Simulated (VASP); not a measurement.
# HfTaNO3 (Pmm2) in VASP: a series of runs

HfTaNO3 is run at these levels: PBEsol; tasks: single point.

Everything below comes from runs of VASP 6.6.1. Logs are shortened: lines on timing, memory, paths and dates and some standing lists are left out, and cuts for length are marked.

**1. The cell of the first run**

The structure is orthorhombic, space group Pmm2 (No. 25). The conventional cell has a = 3.523 Å, b = 3.590 Å, c = 5.294 Å, α = 90.00°, β = 90.00°, γ = 90.00°. Hf (site symmetry mm2) has 6 O at 2.03 to 2.53 Å and 2 N at 2.40 Å within 2.7 Å. Ta (site symmetry mm2) has 2 N at 2.00 Å and 6 O at 2.02 to 2.48 Å within 2.7 Å. N (site symmetry mm2) has 2 Ta at 2.00 Å and 2 Hf at 2.40 Å and 6 O at 2.60 to 2.70 Å within 2.7 Å. O (site symmetry mm2) has 2 Ta at 2.02 Å and 2 Hf at 2.53 Å and 6 O at 2.57 to 2.73 Å within 2.8 Å. Within 2.7 Å of O (site symmetry mm2) lie 2 Hf at 2.06 Å and 2 Ta at 2.48 Å and 2 N at 2.60 to 2.70 Å and 4 O at 2.62 Å. O (site symmetry mm2) has 2 Hf at 2.03 Å and 2 Ta at 2.37 Å and 2 O at 2.57 to 2.73 Å and 4 N at 2.61 Å within 2.8 Å.

**2. Single point, PBEsol**

The input, INCAR:

```
SYSTEM = HfTaNO3
PREC = Accurate ; ENCUT = 600
EDIFF = 1E-6 ; ISMEAR = 1
SIGMA = 0.05 ; LREAL = .False.
LASPH = .True. ; NELM = 120
ALGO = Normal ; ISIF = 2
LWAVE = .False. ; LCHARG = .True.
GGA = PS ; LELF = .True.
LVHAR = .True. ; NBANDS = 31
GGA_COMPAT = .False.
```

The input, KPOINTS:

```
Automatic mesh
0
Gamma
  6 6 4
  0 0 0
```

The input, POSCAR:

```
HfTaNO3
1.0
    3.5234550000      0.0000000000      0.0000000000
    0.0000000000      3.5895890000      0.0000000000
    0.0000000000      0.0000000000      5.2942510000
Hf Ta N O
1 1 1 3
Direct
    0.0000000000      0.0000000000      0.2380670000
    0.5000000000      0.5000000000      0.7606720000
    0.5000000000      0.0000000000      0.9290780000
    0.0000000000      0.5000000000      0.5746100000
    0.5000000000      0.0000000000      0.4383620000
    0.0000000000      0.5000000000      0.0592110000
```

Potentials or basis: VASP PAW PBE potentials, release 64 (Hf_pv, Ta_pv, N, O).

On the command line:

```console
$ cat potpaw_PBE.64/Hf_pv/POTCAR potpaw_PBE.64/Ta_pv/POTCAR potpaw_PBE.64/N/POTCAR potpaw_PBE.64/O/POTCAR > POTCAR
$ mpirun -np 1 vasp_std > vasp.out
```

OUTCAR:

```text
SYSTEM = HfTaNO3
   PREC = Accurate
   ENCUT = 600
   EDIFF = 1E-6
   ISMEAR = 1
   LREAL = .False.
   LASPH = .True.
   NELM = 120
   ISIF = 2
   GGA = PS

 ion  position               nearest neighbor table
   1  0.000  0.000  0.238-   6 2.03   6 2.03   5 2.06   5 2.06   3 2.40   3 2.40   4 2.53   4 2.53
                             2 3.57   2 3.57   2 3.57   2 3.57   2 3.74   2 3.74   2 3.74   2 3.74
   2  0.500  0.500  0.761-   3 2.00   3 2.00   4 2.02   4 2.02   6 2.37   6 2.37   5 2.48   5 2.48
                             1 3.57   1 3.57   1 3.57   1 3.57   1 3.74   1 3.74   1 3.74   1 3.74
   3  0.500  0.000  0.929-   2 2.00   2 2.00   1 2.40   1 2.40
   4  0.000  0.500  0.575-   2 2.02   2 2.02   1 2.53   1 2.53
   5  0.500  0.000  0.438-   1 2.06   1 2.06   2 2.48   2 2.48
   6  0.000  0.500  0.059-   1 2.03   1 2.03   2 2.37   2 2.37

  LATTYP: Found a simple orthorhombic cell.
 ALAT       =     3.5234550000
 B/A-ratio  =     1.0187696451
 C/A-ratio  =     1.5025737522

  Lattice vectors:

 A1 = (   3.5234550000,   0.0000000000,   0.0000000000)
 A2 = (   0.0000000000,   3.5895890000,   0.0000000000)
 A3 = (   0.0000000000,   0.0000000000,   5.2942510000)

Analysis of symmetry for initial positions (statically):
=====================================================================
 Subroutine PRICEL returns:
 Original cell was already a primitive cell.

 Routine SETGRP: Setting up the symmetry group for a
 simple orthorhombic supercell.

 Subroutine GETGRP returns: Found  4 space group operations
 (whereof  4 operations were pure point group operations)
 out of a pool of  8 trial point group operations.

The static configuration has the point symmetry C_2v.

Analysis of symmetry for dynamics (positions and initial velocities):
=====================================================================
 Subroutine PRICEL returns:
 Original cell was already a primitive cell.

 Routine SETGRP: Setting up the symmetry group for a
 simple orthorhombic supercell.

 Subroutine GETGRP returns: Found  4 space group operations
 (whereof  4 operations were pure point group operations)
 out of a pool of  8 trial point group operations.

The dynamic configuration has the point symmetry C_2v.

 Subroutine INISYM returns: Found  4 space group operations
 (whereof  4 operations are pure point group operations),
 and found     1 'primitive' translations

----------------------------------------------------------------------------------------

[... 104 lines left out ...]
   IBRION =     -1    ionic relax: 0-MD 1-quasi-New 2-CG
   NFREE  =      0    steps in history (QN), initial steepest desc. (CG)
   ISIF   =      2    stress and relaxation
   ISYM   =      2    0-nonsym 1-usesym 2-fastsym
   POTIM  = 0.5000    time-step for ionic-motion
   TEBEG  =    0.0;   TEEND  =   0.0 temperature during run
   PSTRESS=    0.0 pullay stress
   NELECT =      44.0000    total number of electrons
   NUPDOWN=      -1.0000    fix difference up-down
   EMIN   =  10.00;   EMAX   =-10.00  energy-range for DOS
   EFERMI =   0.00;   METHOD = LEGACY
   ISMEAR =     1;   SIGMA  =   0.05  broadening in eV -4-tet -1-fermi 0-gaus
   EFERMI_NEDOS =   21; number of points for ismear=-14 and -15
   IALGO  =     38    algorithm
   IMIX   =      4    mixing-type and parameters
     AMIX     =   0.40;   BMIX     =  1.00
     AMIX_MAG =   1.60;   BMIX_MAG =  1.00
  volume/ion in A,a.u.               =      11.16        75.31
  Fermi-wavevector in a.u.,A,eV,Ry     =   1.423267  2.689585 27.561173  2.025689
  Thomas-Fermi vector in A             =   2.543883
   LORBIT       =      0    0 simple, 1 ext, 2 COOP (PROOUT), +10 PAW based schemes
   GGA     = PS    functional components
   LHFCALC =     F    Hartree Fock is set to
   AEXX    =    0.0000 exact exchange contribution
   IVDW    =     0    specifies the selected vdW correction
   LEPSILON=     F    determine dielectric tensor
   LRPA    =     F    only Hartree local field effects (RPA)
 non-spin polarized calculation
 Methfessel and Paxton  Order N= 1 SIGMA  =   0.05
  energy-cutoff  :      600.00
  volume of cell :       66.96
 maximum number of plane-waves:      2260
   NGX = 15   NGY = 15   NGZ = 21

 number of electron      44.0000003 magnetization

 Free energy of the ion-electron system (eV)
  ---------------------------------------------------
  ext. energy  EPLUGINS =         0.00000000
  ---------------------------------------------------
  free energy    TOTEN  =       -63.20510432 eV

  energy without entropy =      -63.20518621  energy(sigma->0) =      -63.20513161

 E-fermi :   4.6578     XC(G=0): -12.0594

 val. band max:        4.6254227917   @ k =   0.0000   0.5000   0.0000
 cond. band min:       6.4613962390   @ k =   0.0000   0.0000   0.0000
 fundamental gap:      1.8359734473
 Fermi energy:         4.6577711155

 k-point     1 :       0.0000    0.0000    0.0000
  band No.  band energies     occupation
      1     -30.6330      2.00000
      2     -30.5288      2.00000
      3     -30.2707      2.00000
      4     -25.7259      2.00000
      5     -25.6348      2.00000
      6     -25.4864      2.00000
[... 805 lines left out ...]
     30      11.5513      0.00000
     31      12.4371      0.00000

 [... further k-points ...]

------------------------ aborting loop because EDIFF is reached ----------------------------------------

  FORCE on cell =-STRESS in cart. coord.  units (eV):
  Direction    XX          YY          ZZ          XY          YZ          ZX
  --------------------------------------------------------------------------------------
  -------------------------------------------------------------------------------------
  Total       -3.7045445     -3.4795956     -3.4136354      0.0000000      0.0000000      0.0000000
  in kB      -88.6395245    -83.2571181    -81.6788718      0.0000000      0.0000000      0.0000000
  external PRESSURE =     -84.5251715 kB  Pullay stress =       0.0000000 kB

 VOLUME and BASIS-vectors are now :
 -----------------------------------------------------------------------------
  energy-cutoff  :      600.00
  volume of cell :       66.96
      direct lattice vectors                 reciprocal lattice vectors
     3.523455000  0.000000000  0.000000000     0.283812338  0.000000000  0.000000000
     0.000000000  3.589589000  0.000000000     0.000000000  0.278583426  0.000000000
     0.000000000  0.000000000  5.294251000     0.000000000  0.000000000  0.188884131

 POSITION                                       TOTAL-FORCE (eV/Angst)
 -----------------------------------------------------------------------------------
      0.00000      0.00000      1.26039         0.000000      0.000000     -0.062571
      1.76173      1.79479      4.02719         0.000000      0.000000      0.026116
      1.76173      0.00000      4.91877         0.000000      0.000000     -0.026174
      0.00000      1.79479      3.04213         0.000000      0.000000      0.132199
      1.76173      0.00000      2.32080         0.000000      0.000000     -0.074502
      0.00000      1.79479      0.31348         0.000000      0.000000      0.004932
 -----------------------------------------------------------------------------------
    total drift:                                0.000000      0.000000     -0.000090

  FREE ENERGIE OF THE ION-ELECTRON SYSTEM (eV)
  ---------------------------------------------------
  free  energy   TOTEN  =       -63.2051043152 eV

  energy  without entropy=      -63.2051862053  energy(sigma->0) =      -63.20513161
```

OSZICAR:

```text
N       E                     dE             d eps       ncg     rms          rms(c)
DAV:   1     0.334503293057E+03    0.33450E+03   -0.26754E+04  2976   0.160E+03
DAV:   2    -0.542291722291E+02   -0.38873E+03   -0.37364E+03  3731   0.420E+02
DAV:   3    -0.748706520641E+02   -0.20641E+02   -0.20529E+02  3585   0.918E+01
DAV:   4    -0.751059783155E+02   -0.23533E+00   -0.23515E+00  3866   0.107E+01
DAV:   5    -0.751080568560E+02   -0.20785E-02   -0.20784E-02  3680   0.929E-01    0.622E+01
DAV:   6    -0.635962041617E+02    0.11512E+02   -0.54177E+01  3655   0.417E+01    0.431E+01
DAV:   7    -0.633271047441E+02    0.26910E+00   -0.34842E+00  3607   0.109E+01    0.283E+01
DAV:   8    -0.632705332666E+02    0.56571E-01   -0.81797E-01  3544   0.641E+00    0.936E+00
DAV:   9    -0.632060622070E+02    0.64471E-01   -0.18906E-01  3495   0.303E+00    0.138E+00
DAV:  10    -0.632053920100E+02    0.67020E-03   -0.17263E-02  3792   0.868E-01    0.754E-01
DAV:  11    -0.632050980052E+02    0.29400E-03   -0.23766E-03  3516   0.365E-01    0.692E-02
DAV:  12    -0.632051017311E+02   -0.37258E-05   -0.22523E-04  3851   0.104E-01    0.272E-02
DAV:  13    -0.632051052220E+02   -0.34909E-05   -0.53355E-05  3655   0.468E-02    0.142E-02
DAV:  14    -0.632051040468E+02    0.11751E-05   -0.83079E-06  3816   0.214E-02    0.529E-03
DAV:  15    -0.632051043152E+02   -0.26836E-06   -0.19078E-06  2847   0.871E-03
   1 F= -.63205104E+02 E0= -.63205132E+02  d E =0.818901E-04
```

Run time: 72 s. Hardware: 1 thread of AMD EPYC 9R14 (Zen 4), shared host; peak memory 0.24 GiB.

Results:

* Free energy: -63.2051 eV
* Pressure: -8.5 GPa
* Largest force: 0.132 eV/Å
* Band gap on the k mesh: 1.84 eV (least direct gap 1.95 eV)

Forces on the atoms (eV/Å):
```
Hf   0.000  0.000 -0.063
Ta   0.000  0.000  0.026
N    0.000  0.000 -0.026
O    0.000  0.000  0.132
O    0.000  0.000 -0.075
O    0.000  0.000  0.005
```

Levels at points of the mesh, in eV from the valence-band top:
```csv
k point,band 19,band 20,band 21,band 22,band 23,band 24,band 25,band 26
"(0.00, 0.00, 0.00)",-2.13,-1.51,-0.98,-0.18,1.84,2.62,4.21,4.54
"(0.50, 0.00, 0.00)",-2.87,-2.42,-1.14,-0.86,2.08,3.12,3.66,4.72
"(0.00, 0.50, 0.00)",-2.61,-2.46,-1.86,0.00,1.95,3.44,4.02,4.37
"(0.50, 0.50, 0.00)",-2.36,-1.94,-1.56,-0.83,2.50,3.86,3.94,4.10
"(0.00, 0.00, 0.50)",-2.49,-1.71,-1.31,-0.01,1.95,3.00,4.00,4.40
"(0.50, 0.00, 0.50)",-3.01,-2.19,-1.56,-1.33,2.11,2.72,3.70,3.80
"(0.00, 0.50, 0.50)",-2.94,-2.34,-1.84,-1.14,1.86,3.32,3.43,3.98
"(0.50, 0.50, 0.50)",-2.85,-1.46,-1.45,-0.94,2.52,3.93,4.04,4.44
```

Caveat: the cell stands under tension; the PAW data sets were made with another functional, which shifts forces and pressure a little; spin-orbit coupling is left out, which moves the levels of the heavy elements.

**3. Single point, PBEsol**

The input, INCAR:

```
ALGO = Normal
EDIFF = 1E-6
ENCUT = 600
GGA = PS
GGA_COMPAT = F
ISIF = 2
ISMEAR = 1
LASPH = T
LCHARG = F
LREAL = F
LWAVE = F
NBANDS = 31
NELM = 120
PREC = Accurate
SIGMA = 0.05
```

The input, KPOINTS:

```
k-points
0
Gamma
  6 6 4
```

POSCAR is that of step 2.

Potentials or basis: VASP PAW PBE potentials, release 64 (Hf_pv, Ta_pv, N, O).

On the command line:

```console
$ cat potpaw_PBE.64/Hf_pv/POTCAR potpaw_PBE.64/Ta_pv/POTCAR potpaw_PBE.64/N/POTCAR potpaw_PBE.64/O/POTCAR > POTCAR
$ mpirun -np 1 vasp_std > vasp.out
```

OUTCAR:

```text
EDIFF = 1E-6
   ENCUT = 600
   GGA = PS
   ISIF = 2
   ISMEAR = 1
   LASPH = T
   LREAL = F
   NELM = 120
   PREC = Accurate

 ion  position               nearest neighbor table
   1  0.000  0.000  0.238-   6 2.03   6 2.03   5 2.06   5 2.06   3 2.40   3 2.40   4 2.53   4 2.53
                             2 3.57   2 3.57   2 3.57   2 3.57   2 3.74   2 3.74   2 3.74   2 3.74
   2  0.500  0.500  0.761-   3 2.00   3 2.00   4 2.02   4 2.02   6 2.37   6 2.37   5 2.48   5 2.48
                             1 3.57   1 3.57   1 3.57   1 3.57   1 3.74   1 3.74   1 3.74   1 3.74
   3  0.500  0.000  0.929-   2 2.00   2 2.00   1 2.40   1 2.40
   4  0.000  0.500  0.575-   2 2.02   2 2.02   1 2.53   1 2.53
   5  0.500  0.000  0.438-   1 2.06   1 2.06   2 2.48   2 2.48
   6  0.000  0.500  0.059-   1 2.03   1 2.03   2 2.37   2 2.37

  LATTYP: Found a simple orthorhombic cell.
 ALAT       =     3.5234550000
 B/A-ratio  =     1.0187696451
 C/A-ratio  =     1.5025737522

  Lattice vectors:

 A1 = (   3.5234550000,   0.0000000000,   0.0000000000)
 A2 = (   0.0000000000,   3.5895890000,   0.0000000000)
 A3 = (   0.0000000000,   0.0000000000,   5.2942510000)

Analysis of symmetry for initial positions (statically):
=====================================================================
 Subroutine PRICEL returns:
 Original cell was already a primitive cell.

 Routine SETGRP: Setting up the symmetry group for a
 simple orthorhombic supercell.

 Subroutine GETGRP returns: Found  4 space group operations
 (whereof  4 operations were pure point group operations)
 out of a pool of  8 trial point group operations.

The static configuration has the point symmetry C_2v.

Analysis of symmetry for dynamics (positions and initial velocities):
=====================================================================
 Subroutine PRICEL returns:
 Original cell was already a primitive cell.

 Routine SETGRP: Setting up the symmetry group for a
 simple orthorhombic supercell.

[... 134 lines left out ...]
  Fermi-wavevector in a.u.,A,eV,Ry     =   1.423267  2.689585 27.561173  2.025689
  Thomas-Fermi vector in A             =   2.543883
   LORBIT       =      0    0 simple, 1 ext, 2 COOP (PROOUT), +10 PAW based schemes
   GGA     = PS    functional components
   LHFCALC =     F    Hartree Fock is set to
   AEXX    =    0.0000 exact exchange contribution
   IVDW    =     0    specifies the selected vdW correction
   LEPSILON=     F    determine dielectric tensor
   LRPA    =     F    only Hartree local field effects (RPA)
 non-spin polarized calculation
 Methfessel and Paxton  Order N= 1 SIGMA  =   0.05
  energy-cutoff  :      600.00
  volume of cell :       66.96
 maximum number of plane-waves:      2260
   NGX = 15   NGY = 15   NGZ = 21

 number of electron      44.0000003 magnetization

 Free energy of the ion-electron system (eV)
  ---------------------------------------------------
  ext. energy  EPLUGINS =         0.00000000
  ---------------------------------------------------
  free energy    TOTEN  =       -63.20510432 eV

  energy without entropy =      -63.20518621  energy(sigma->0) =      -63.20513161

 E-fermi :   4.6578     XC(G=0): -12.0594

 val. band max:        4.6254227917   @ k =   0.0000   0.5000   0.0000
 cond. band min:       6.4613962390   @ k =   0.0000   0.0000   0.0000
 fundamental gap:      1.8359734473
 Fermi energy:         4.6577711155

 k-point     1 :       0.0000    0.0000    0.0000
  band No.  band energies     occupation
      1     -30.6330      2.00000
      2     -30.5288      2.00000
      3     -30.2707      2.00000
      4     -25.7259      2.00000
      5     -25.6348      2.00000
      6     -25.4864      2.00000
[... 805 lines left out ...]
     30      11.5513      0.00000
     31      12.4371      0.00000

 [... further k-points ...]

------------------------ aborting loop because EDIFF is reached ----------------------------------------

  FORCE on cell =-STRESS in cart. coord.  units (eV):
  Direction    XX          YY          ZZ          XY          YZ          ZX
  --------------------------------------------------------------------------------------
  -------------------------------------------------------------------------------------
  Total       -3.7045445     -3.4795956     -3.4136354      0.0000000      0.0000000      0.0000000
  in kB      -88.6395245    -83.2571181    -81.6788718      0.0000000      0.0000000      0.0000000
  external PRESSURE =     -84.5251715 kB  Pullay stress =       0.0000000 kB

 VOLUME and BASIS-vectors are now :
 -----------------------------------------------------------------------------
  energy-cutoff  :      600.00
  volume of cell :       66.96
      direct lattice vectors                 reciprocal lattice vectors
     3.523455000  0.000000000  0.000000000     0.283812338  0.000000000  0.000000000
     0.000000000  3.589589000  0.000000000     0.000000000  0.278583426  0.000000000
     0.000000000  0.000000000  5.294251000     0.000000000  0.000000000  0.188884131

 POSITION                                       TOTAL-FORCE (eV/Angst)
 -----------------------------------------------------------------------------------
      0.00000      0.00000      1.26039         0.000000      0.000000     -0.062571
      1.76173      1.79479      4.02719         0.000000      0.000000      0.026116
      1.76173      0.00000      4.91877         0.000000      0.000000     -0.026174
      0.00000      1.79479      3.04213         0.000000      0.000000      0.132199
      1.76173      0.00000      2.32080         0.000000      0.000000     -0.074502
      0.00000      1.79479      0.31348         0.000000      0.000000      0.004932
 -----------------------------------------------------------------------------------
    total drift:                                0.000000      0.000000     -0.000090

  FREE ENERGIE OF THE ION-ELECTRON SYSTEM (eV)
  ---------------------------------------------------
  free  energy   TOTEN  =       -63.2051043152 eV

  energy  without entropy=      -63.2051862053  energy(sigma->0) =      -63.20513161
```

stdout:

```text
POSCAR found type information on POSCAR HfTaN O
 POSCAR found :  4 types and       6 ions
 scaLAPACK will be used
 -----------------------------------------------------------------------------
|                                                                             |
|                                                                             |
|     You enforced a specific xc type in the INCAR file but a different       |
|     I HOPE YOU KNOW WHAT YOU ARE DOING!                                     |
|                                                                             |
 -----------------------------------------------------------------------------

 LDA part: xc-table for (Slater+PW92), standard interpolation
 POSCAR, INCAR and KPOINTS ok, starting setup
 FFT: planning ... GRIDC
 FFT: planning ... GRID_SOFT
 FFT: planning ... GRID
 WAVECAR not read
 entering main loop
```

Wall time 67 s (1 thread of AMD EPYC 9R14 (Zen 4), shared host); peak memory 0.24 GiB.

What came out:

```yaml
Free_energy: -63.2051 eV
Pressure: -8.5 GPa
Largest_force: 0.132 eV/Å
Band_gap_on_the_k_mesh: 1.84 eV (least direct gap 1.95 eV)
```

Forces in eV/Å, atoms in the order of the input:
```
Hf   0.000  0.000 -0.063
Ta   0.000  0.000  0.026
N    0.000  0.000 -0.026
O    0.000  0.000  0.132
O    0.000  0.000 -0.075
O    0.000  0.000  0.005
```

Stress tensor (GPa, compression positive):
```
-8.86  0.00  0.00
 0.00 -8.33  0.00
 0.00  0.00 -8.17
```

Caveat: the cell stands under tension; the PAW data sets were made with another functional, which shifts forces and pressure a little; spin-orbit coupling is left out, which moves the levels of the heavy elements. A k mesh can miss the band edges.
